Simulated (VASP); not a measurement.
# In2Ag (I4/mcm) in VASP: further runs

The runs below take In2Ag through single point, with PBEsol.

Everything below comes from runs of VASP 6.6.1. Logs are shortened: lines on timing, memory, paths and dates and some standing lists are left out, and cuts for length are marked.

### 1 The cell of the first run

The structure is tetragonal, space group I4/mcm (No. 140). Conventional cell: a = 6.532 Å, b = 6.532 Å, c = 5.400 Å, α = 90.00°, β = 90.00°, γ = 90.00°. In (site symmetry m2m) has 4 Ag at 2.82 Å and 11 In at 2.85 to 3.50 Å within 3.7 Å. Ag (site symmetry 422) has 2 Ag at 2.70 Å and 8 In at 2.82 Å within 3.6 Å.

### 2 Single point, PBEsol

The input, INCAR:

```
SYSTEM = In2Ag
  PREC = Accurate
  ENCUT = 520
  EDIFF = 1E-6
  ISMEAR = 0
  SIGMA = 0.1
  LREAL = .FALSE.
  LASPH = .TRUE.
  NELM = 60
  ALGO = Fast
  ISIF = 2
  LWAVE = .FALSE.
  LCHARG = .FALSE.
  GGA = PS
  NBANDS = 46
```

The input, KPOINTS:

```
regular mesh
0
G
  8 8 8
  0 0 0
```

The input, POSCAR:

```
In2Ag
1.0
   -3.2661603238      3.2661603238      2.7000646817
    3.2661603238     -3.2661603238      2.7000646817
    3.2661603238      3.2661603238     -2.7000646817
In Ag
4 2
Direct
    0.1541083944      0.6541083944      0.8082167888
    0.6541083944      0.8458916056      0.5000000000
    0.8458916056      0.3458916056      0.1917832112
    0.3458916056      0.1541083944      0.5000000000
    0.7500000000      0.7500000000      0.0000000000
    0.2500000000      0.2500000000      0.0000000000
```

Potentials or basis: VASP PAW PBE potentials, release 64 (In_d, Ag).

On the command line:

```sh
$ cat potpaw_PBE.64/In_d/POTCAR potpaw_PBE.64/Ag/POTCAR > POTCAR
$ mpirun -np 1 vasp_std > vasp.out
```

OUTCAR:

```text
SYSTEM = In2Ag
   PREC = Accurate
   ENCUT = 520
   EDIFF = 1E-6
   ISMEAR = 0
   LREAL = .FALSE.
   LASPH = .TRUE.
   NELM = 60
   ISIF = 2
   GGA = PS

 ion  position               nearest neighbor table
   1  0.154  0.654  0.808-   5 2.82   6 2.82   5 2.82   6 2.82   3 2.85   3 3.23   3 3.23   2 3.37
                             4 3.37   4 3.37   2 3.37   2 3.50   4 3.50   4 3.50   2 3.50
   2  0.654  0.846  0.500-   6 2.82   5 2.82   5 2.82   6 2.82   4 2.85   4 3.23   4 3.23   1 3.37
                             3 3.37   1 3.37   3 3.37   1 3.50   3 3.50   3 3.50   1 3.50
   3  0.846  0.346  0.192-   5 2.82   6 2.82   5 2.82   6 2.82   1 2.85   1 3.23   1 3.23   4 3.37
                             2 3.37   2 3.37   4 3.37   4 3.50   2 3.50   4 3.50   2 3.50
   4  0.346  0.154  0.500-   5 2.82   6 2.82   6 2.82   5 2.82   2 2.85   2 3.23   2 3.23   1 3.37
                             3 3.37   1 3.37   3 3.37   1 3.50   3 3.50   1 3.50   3 3.50
   5  0.750  0.750  0.000-   6 2.70   6 2.70   1 2.82   3 2.82   1 2.82   3 2.82   2 2.82   4 2.82
                             4 2.82   2 2.82
   6  0.250  0.250  0.000-   5 2.70   5 2.70   1 2.82   3 2.82   1 2.82   3 2.82   4 2.82   4 2.82
                             2 2.82   2 2.82

  LATTYP: Found a body centered tetragonal cell.
 ALAT       =     6.5323206476
 C/A-ratio  =     0.8266785504

  Lattice vectors:

 A1 = (  -3.2661603238,   3.2661603238,   2.7000646817)
 A2 = (   3.2661603238,  -3.2661603238,   2.7000646817)
 A3 = (   3.2661603238,   3.2661603238,  -2.7000646817)

Analysis of symmetry for initial positions (statically):
=====================================================================
 Subroutine PRICEL returns:
 Original cell was already a primitive cell.

 Routine SETGRP: Setting up the symmetry group for a
 body centered tetragonal supercell.

 Subroutine GETGRP returns: Found 16 space group operations
 (whereof  8 operations were pure point group operations)
 out of a pool of 16 trial point group operations.

The static configuration has the point symmetry C_4h.
 The point group associated with its full space group is D_4h.

Analysis of symmetry for dynamics (positions and initial velocities):
=====================================================================
 Subroutine PRICEL returns:
 Original cell was already a primitive cell.

 Routine SETGRP: Setting up the symmetry group for a
 body centered tetragonal supercell.

 Subroutine GETGRP returns: Found 16 space group operations
 (whereof  8 operations were pure point group operations)
 out of a pool of 16 trial point group operations.

The dynamic configuration has the point symmetry C_4h.
 The point group associated with its full space group is D_4h.

 Subroutine INISYM returns: Found 16 space group operations
 (whereof  8 operations are pure point group operations),
 and found     1 'primitive' translations

----------------------------------------------------------------------------------------

                                     Primitive cell

  volume of cell :     115.2150

  direct lattice vectors                    reciprocal lattice vectors
    -3.266160324  3.266160324  2.700064682     0.000000000  0.153084953  0.185180749
     3.266160324 -3.266160324  2.700064682     0.153084953  0.000000000  0.185180749
     3.266160324  3.266160324 -2.700064682     0.153084953  0.153084953  0.000000000

  length of vectors
     5.350322963  5.350322963  5.350322963     0.240264256  0.240264256  0.216494817

  position of ions in fractional coordinates (direct lattice)
     0.154108394  0.654108394  0.808216789
     0.654108394  0.845891606  0.500000000
     0.845891606  0.345891606  0.191783211
     0.345891606  0.154108394  0.500000000
     0.750000000  0.750000000  0.000000000
     0.250000000  0.250000000  0.000000000

  ion indices of the primitive-cell ions
   primitive index   ion index
                 1           1
                 2           2
                 3           3
                 4           4
                 5           5
                 6           6

----------------------------------------------------------------------------------------

 KPOINTS: regular mesh

Automatic generation of k-mesh.
 Grid dimensions read from file:
 generate k-points for:    8    8    8

 Generating k-lattice:

  Cartesian coordinates                     Fractional coordinates (reciprocal lattice)
     0.000000000  0.019135619  0.023147594     0.125000000  0.000000000 -0.000000000
     0.019135619  0.000000000  0.023147594     0.000000000  0.125000000 -0.000000000
     0.019135619  0.019135619  0.000000000     0.000000000  0.000000000  0.125000000

  Length of vectors
     0.030033032  0.030033032  0.027061852

  Shift w.r.t. Gamma in fractional coordinates (k-lattice)
     0.000000000  0.000000000  0.000000000

 Subroutine IBZKPT returns following result:
 ===========================================

 Found     59 irreducible k-points:

 Following reciprocal coordinates:
            Coordinates               Weight
  0.000000  0.000000  0.000000      1.000000
  0.125000  0.000000 -0.000000      8.000000
  0.250000  0.000000 -0.000000      8.000000
  0.375000  0.000000  0.000000      8.000000
  0.500000  0.000000 -0.000000      4.000000
  0.125000  0.125000 -0.000000      8.000000
[... 16 lines left out ...]
  0.250000  0.125000  0.125000     16.000000
  0.375000  0.125000  0.125000      8.000000
 [... further k-points ...]
   k-points           NKPTS =     59   k-points in BZ     NKDIM =     59   number of bands    NBANDS=     46
   number of dos      NEDOS =    301   number of ions     NIONS =      6
   total plane-waves  NPLWV =  64000
   dimension x,y,z NGX =    40 NGY =   40 NGZ =   40
   dimension x,y,z NGXF=    80 NGYF=   80 NGZF=   80
   ions per type =               4   2
   NGX,Y,Z   is equivalent  to a cutoff of  12.43, 12.43, 12.43 a.u.
   NGXF,Y,Z  is equivalent  to a cutoff of  24.86, 24.86, 24.86 a.u.
 SYSTEM =  In2Ag
   PREC   = accura    normal or accurate (medium, high low for compatibility)
   ISTART =      0    job   : 0-new  1-cont  2-samecut
   ICHARG =      2    charge: 1-file 2-atom 10-const
   ISPIN  =      1    spin polarized calculation?
   LNONCOLLINEAR =      F non collinear calculations
   LSORBIT =      F    spin-orbit coupling
   LASPH  =      T    aspherical Exc in radial PAW
   ENCUT  =  520.0 eV  38.22 Ry    6.18 a.u.   9.95  9.95  9.95*2*pi/ulx,y,z
   NELM   =     60;   NELMIN=  2; NELMDL= -5     # of ELM steps
   EDIFF  = 0.1E-05   stopping-criterion for ELM
   LREAL  =      F    real-space projection
   EDIFFG = 0.1E-04   stopping-criterion for IOM
   NSW    =      0    number of steps for IOM
   IBRION =     -1    ionic relax: 0-MD 1-quasi-New 2-CG
   NFREE  =      0    steps in history (QN), initial steepest desc. (CG)
   ISIF   =      2    stress and relaxation
   ISYM   =      2    0-nonsym 1-usesym 2-fastsym
   POTIM  = 0.5000    time-step for ionic-motion
   TEBEG  =    0.0;   TEEND  =   0.0 temperature during run
   PSTRESS=    0.0 pullay stress
   NELECT =      74.0000    total number of electrons
   NUPDOWN=      -1.0000    fix difference up-down
   EMIN   =  10.00;   EMAX   =-10.00  energy-range for DOS
   EFERMI =   0.00;   METHOD = LEGACY
   ISMEAR =     0;   SIGMA  =   0.10  broadening in eV -4-tet -1-fermi 0-gaus
   EFERMI_NEDOS =   21; number of points for ismear=-14 and -15
   IALGO  =     68    algorithm
   IMIX   =      4    mixing-type and parameters
     AMIX     =   0.40;   BMIX     =  1.00
     AMIX_MAG =   1.60;   BMIX_MAG =  1.00
  volume/ion in A,a.u.               =      19.20       129.58
  Fermi-wavevector in a.u.,A,eV,Ry     =   1.412480  2.669200 27.144986  1.995100
  Thomas-Fermi vector in A             =   2.534224
   LORBIT       =      0    0 simple, 1 ext, 2 COOP (PROOUT), +10 PAW based schemes
   GGA     = PS    functional components
   LHFCALC =     F    Hartree Fock is set to
   AEXX    =    0.0000 exact exchange contribution
   IVDW    =     0    specifies the selected vdW correction
   LEPSILON=     F    determine dielectric tensor
   LRPA    =     F    only Hartree local field effects (RPA)
 non-spin polarized calculation
 RMM-DIIS sequential band-by-band and
 Gauss-broadening in eV      SIGMA  =   0.10
  energy-cutoff  :      520.00
  volume of cell :      115.22
 maximum number of plane-waves:      3122
   NGX = 19   NGY = 19   NGZ = 19

 number of electron      74.0000003 magnetization

 Free energy of the ion-electron system (eV)
  ---------------------------------------------------
  ext. energy  EPLUGINS =         0.00000000
  ---------------------------------------------------
  free energy    TOTEN  =       -18.35507636 eV

  energy without entropy =      -18.33869073  energy(sigma->0) =      -18.34688354

 E-fermi :  10.0923     XC(G=0): -11.8786

 val. band max:       10.0824706699   @ k =  -0.1250   0.2500   0.1250
 cond. band min:      10.0949580232   @ k =   0.5000   0.2500  -0.0000
 fundamental gap:      0.0124873532
 Fermi energy:        10.0923471969

 k-point     1 :       0.0000    0.0000    0.0000
  band No.  band energies     occupation
      1      -4.8263      2.00000
      2      -4.7925      2.00000
      3      -4.7466      2.00000
      4      -4.7466      2.00000
      5      -4.7397      2.00000
      6      -4.7023      2.00000
[... 38 lines left out ...]
     45      16.2129      0.00000
     46      16.2262      0.00000

 k-point     2 :       0.1250    0.0000   -0.0000
  band No.  band energies     occupation
      1      -4.8139      2.00000
      2      -4.8057      2.00000
      3      -4.7721      2.00000
      4      -4.7448      2.00000
      5      -4.7204      2.00000
      6      -4.7189      2.00000
[... 38 lines left out ...]
     45      16.1386      0.00000
     46      16.3562      0.00000

 k-point     3 :       0.2500    0.0000   -0.0000
  band No.  band energies     occupation
      1      -4.8319      2.00000
      2      -4.8156      2.00000
      3      -4.7865      2.00000
      4      -4.7441      2.00000
      5      -4.6929      2.00000
      6      -4.6907      2.00000
[... 38 lines left out ...]
     45      16.3906      0.00000
     46      16.7669      0.00000

 k-point     4 :       0.3750    0.0000    0.0000
  band No.  band energies     occupation
      1      -4.8359      2.00000
      2      -4.8258      2.00000
      3      -4.8104      2.00000
      4      -4.7203      2.00000
      5      -4.6894      2.00000
      6      -4.6505      2.00000
[... 920 lines left out ...]
     45      16.4451      0.00000
     46      16.7648      0.00000

 k-point    23 :       0.2500    0.1250    0.1250
  band No.  band energies     occupation
      1      -4.8494      2.00000
      2      -4.8123      2.00000
      3      -4.7982      2.00000
      4      -4.7382      2.00000
      5      -4.7042      2.00000
      6      -4.6923      2.00000
[... 38 lines left out ...]
     45      15.9062      0.00000
     46      16.2371      0.00000

 k-point    24 :       0.3750    0.1250    0.1250
  band No.  band energies     occupation
      1      -4.8275      2.00000
      2      -4.8275      2.00000
      3      -4.7740      2.00000
      4      -4.7740      2.00000
      5      -4.7140      2.00000
      6      -4.7140      2.00000
[... 38 lines left out ...]
     45      15.8488      0.00000
     46      15.8488      0.00000

 [... further k-points ...]

------------------------ aborting loop because EDIFF is reached ----------------------------------------

  FORCE on cell =-STRESS in cart. coord.  units (eV):
  Direction    XX          YY          ZZ          XY          YZ          ZX
  --------------------------------------------------------------------------------------
  -------------------------------------------------------------------------------------
  Total        8.4918538      8.4918538      8.4121867      0.0000000      0.0000000      0.0000000
  in kB      118.0875019    118.0875019    116.9796532      0.0000000      0.0000000      0.0000000
  external PRESSURE =     117.7182190 kB  Pullay stress =       0.0000000 kB

 VOLUME and BASIS-vectors are now :
 -----------------------------------------------------------------------------
  energy-cutoff  :      520.00
  volume of cell :      115.22
      direct lattice vectors                 reciprocal lattice vectors
    -3.266160324  3.266160324  2.700064682     0.000000000  0.153084953  0.185180749
     3.266160324 -3.266160324  2.700064682     0.153084953  0.000000000  0.185180749
     3.266160324  3.266160324 -2.700064682     0.153084953  0.153084953  0.000000000

 POSITION                                       TOTAL-FORCE (eV/Angst)
 -----------------------------------------------------------------------------------
      4.27285      1.00669     -0.00000        -0.000078     -0.000078     -0.000000
      2.25947      1.00669      2.70006         0.000078     -0.000078      0.000000
     -1.00669      2.25947      2.70006         0.000078      0.000078     -0.000000
      1.00669      2.25947      0.00000        -0.000078      0.000078      0.000000
      0.00000      0.00000      4.05010         0.000000      0.000000     -0.000000
      0.00000      0.00000      1.35003         0.000000     -0.000000     -0.000000
 -----------------------------------------------------------------------------------
    total drift:                               -0.000000     -0.000000     -0.000000

  FREE ENERGIE OF THE ION-ELECTRON SYSTEM (eV)
  ---------------------------------------------------
  free  energy   TOTEN  =       -18.3550763621 eV

  energy  without entropy=      -18.3386907274  energy(sigma->0) =      -18.34688354
```

It took 3.9 min on 1 thread of Intel Xeon 6975P-C (Granite Rapids), shared host; peak memory 0.41 GiB.

What came out:

* Free energy: -18.3551 eV
* Pressure: 11.8 GPa
* Band gap on the k mesh: zero (bands 37 and 38 overlap by 3.46 eV)

Stress tensor (GPa, compression positive):
```
11.81  0.00  0.00
 0.00 11.81  0.00
 0.00  0.00 11.70
```

Levels at points of the mesh, in eV from the Fermi level:
| k point | band 34 | band 35 | band 36 | band 37 | band 38 | band 39 | band 40 | band 41 |
| --- | --- | --- | --- | --- | --- | --- | --- | --- |
| (0.00, 0.00, 0.00) | -2.08 | -1.58 | -1.22 | -0.84 | -0.84 | -0.53 | 0.55 | 0.55 |
| (0.50, 0.00, 0.00) | -3.36 | -3.07 | -3.07 | 0.45 | 0.45 | 3.41 | 3.41 | 4.12 |
| (0.50, 0.50, 0.00) | -2.64 | -2.26 | -1.13 | -1.09 | -0.38 | 0.85 | 1.56 | 4.26 |
| (0.50, 0.50, 0.50) | -4.85 | -4.42 | -2.34 | 2.21 | 2.53 | 3.55 | 3.55 | 3.97 |

Caveat: the cell stands under pressure; the PAW data sets were made with another functional, which shifts forces and pressure a little; spin-orbit coupling is left out, which moves the levels of the heavy elements.

### 3 Single point, PBEsol

This run uses another cell than the first one, of 20.68 Å³/atom.

The input, INCAR:

```
SYSTEM = In2Ag
PREC = Accurate
ENCUT = 520
EDIFF = 1E-6
ISMEAR = 0
SIGMA = 0.1
LREAL = .False.
LASPH = .True.
NELM = 100
ALGO = Fast
ISIF = 2
LWAVE = .False.
LCHARG = .False.
GGA = PS
NBANDS = 46
```

The input, KPOINTS:

```
regular mesh
0
Gamma
  8 8 8
  0 0 0
```

The input, POSCAR:

```
In2Ag
1.0
   -3.3411846810      3.3411846810      2.7785639271
    3.3411846810     -3.3411846810      2.7785639271
    3.3411846810      3.3411846810     -2.7785639271
In Ag
4 2
Direct
    0.1546478704      0.6546478704      0.8092957409
    0.6546478704      0.8453521296      0.5000000000
    0.8453521296      0.3453521296      0.1907042591
    0.3453521296      0.1546478704      0.5000000000
    0.7500000000      0.7500000000      0.0000000000
    0.2500000000      0.2500000000      0.0000000000
```

Potentials or basis: VASP PAW PBE potentials, release 64 (In_d, Ag).

On the command line:

```sh
$ cat potpaw_PBE.64/In_d/POTCAR potpaw_PBE.64/Ag/POTCAR > POTCAR
$ mpirun -np 1 vasp_std > vasp.out
```

Run time: 5.5 min. Hardware: 1 thread of Intel Xeon 6975P-C (Granite Rapids), shared host; peak memory 0.43 GiB.

The run converged. Its results:

* Free energy: -18.7823 eV
* Pressure: 4.0 GPa
* Largest force: 0.005 eV/Å
* Band gap on the k mesh: zero (bands 37 and 38 overlap by 3.13 eV)

Forces on the atoms (eV/Å):
```
In   0.004  0.004  0.000
In  -0.004  0.004  0.000
In  -0.004 -0.004  0.000
In   0.004 -0.004  0.000
Ag   0.000  0.000  0.000
Ag   0.000  0.000  0.000
```

Stress tensor (GPa, compression positive):
```
4.01 0.00 0.00
0.00 4.01 0.00
0.00 0.00 3.92
```

Levels at points of the mesh, in eV from the Fermi level:
```
           k point  band 35  band 36  band 37  band 38  band 39  band 40
(0.00, 0.00, 0.00)    -1.43    -1.07    -0.70    -0.70    -0.47     0.33
(0.50, 0.00, 0.00)    -2.90    -2.90     0.46     0.46     3.11     3.11
(0.50, 0.50, 0.00)    -2.35    -0.92    -0.88    -0.43     0.75     1.31
(0.50, 0.50, 0.50)    -4.21    -2.28     2.00     2.40     3.48     3.48
```

Caveat: the cell stands under pressure; the PAW data sets were made with another functional, which shifts forces and pressure a little; spin-orbit coupling is left out, which moves the levels of the heavy elements.
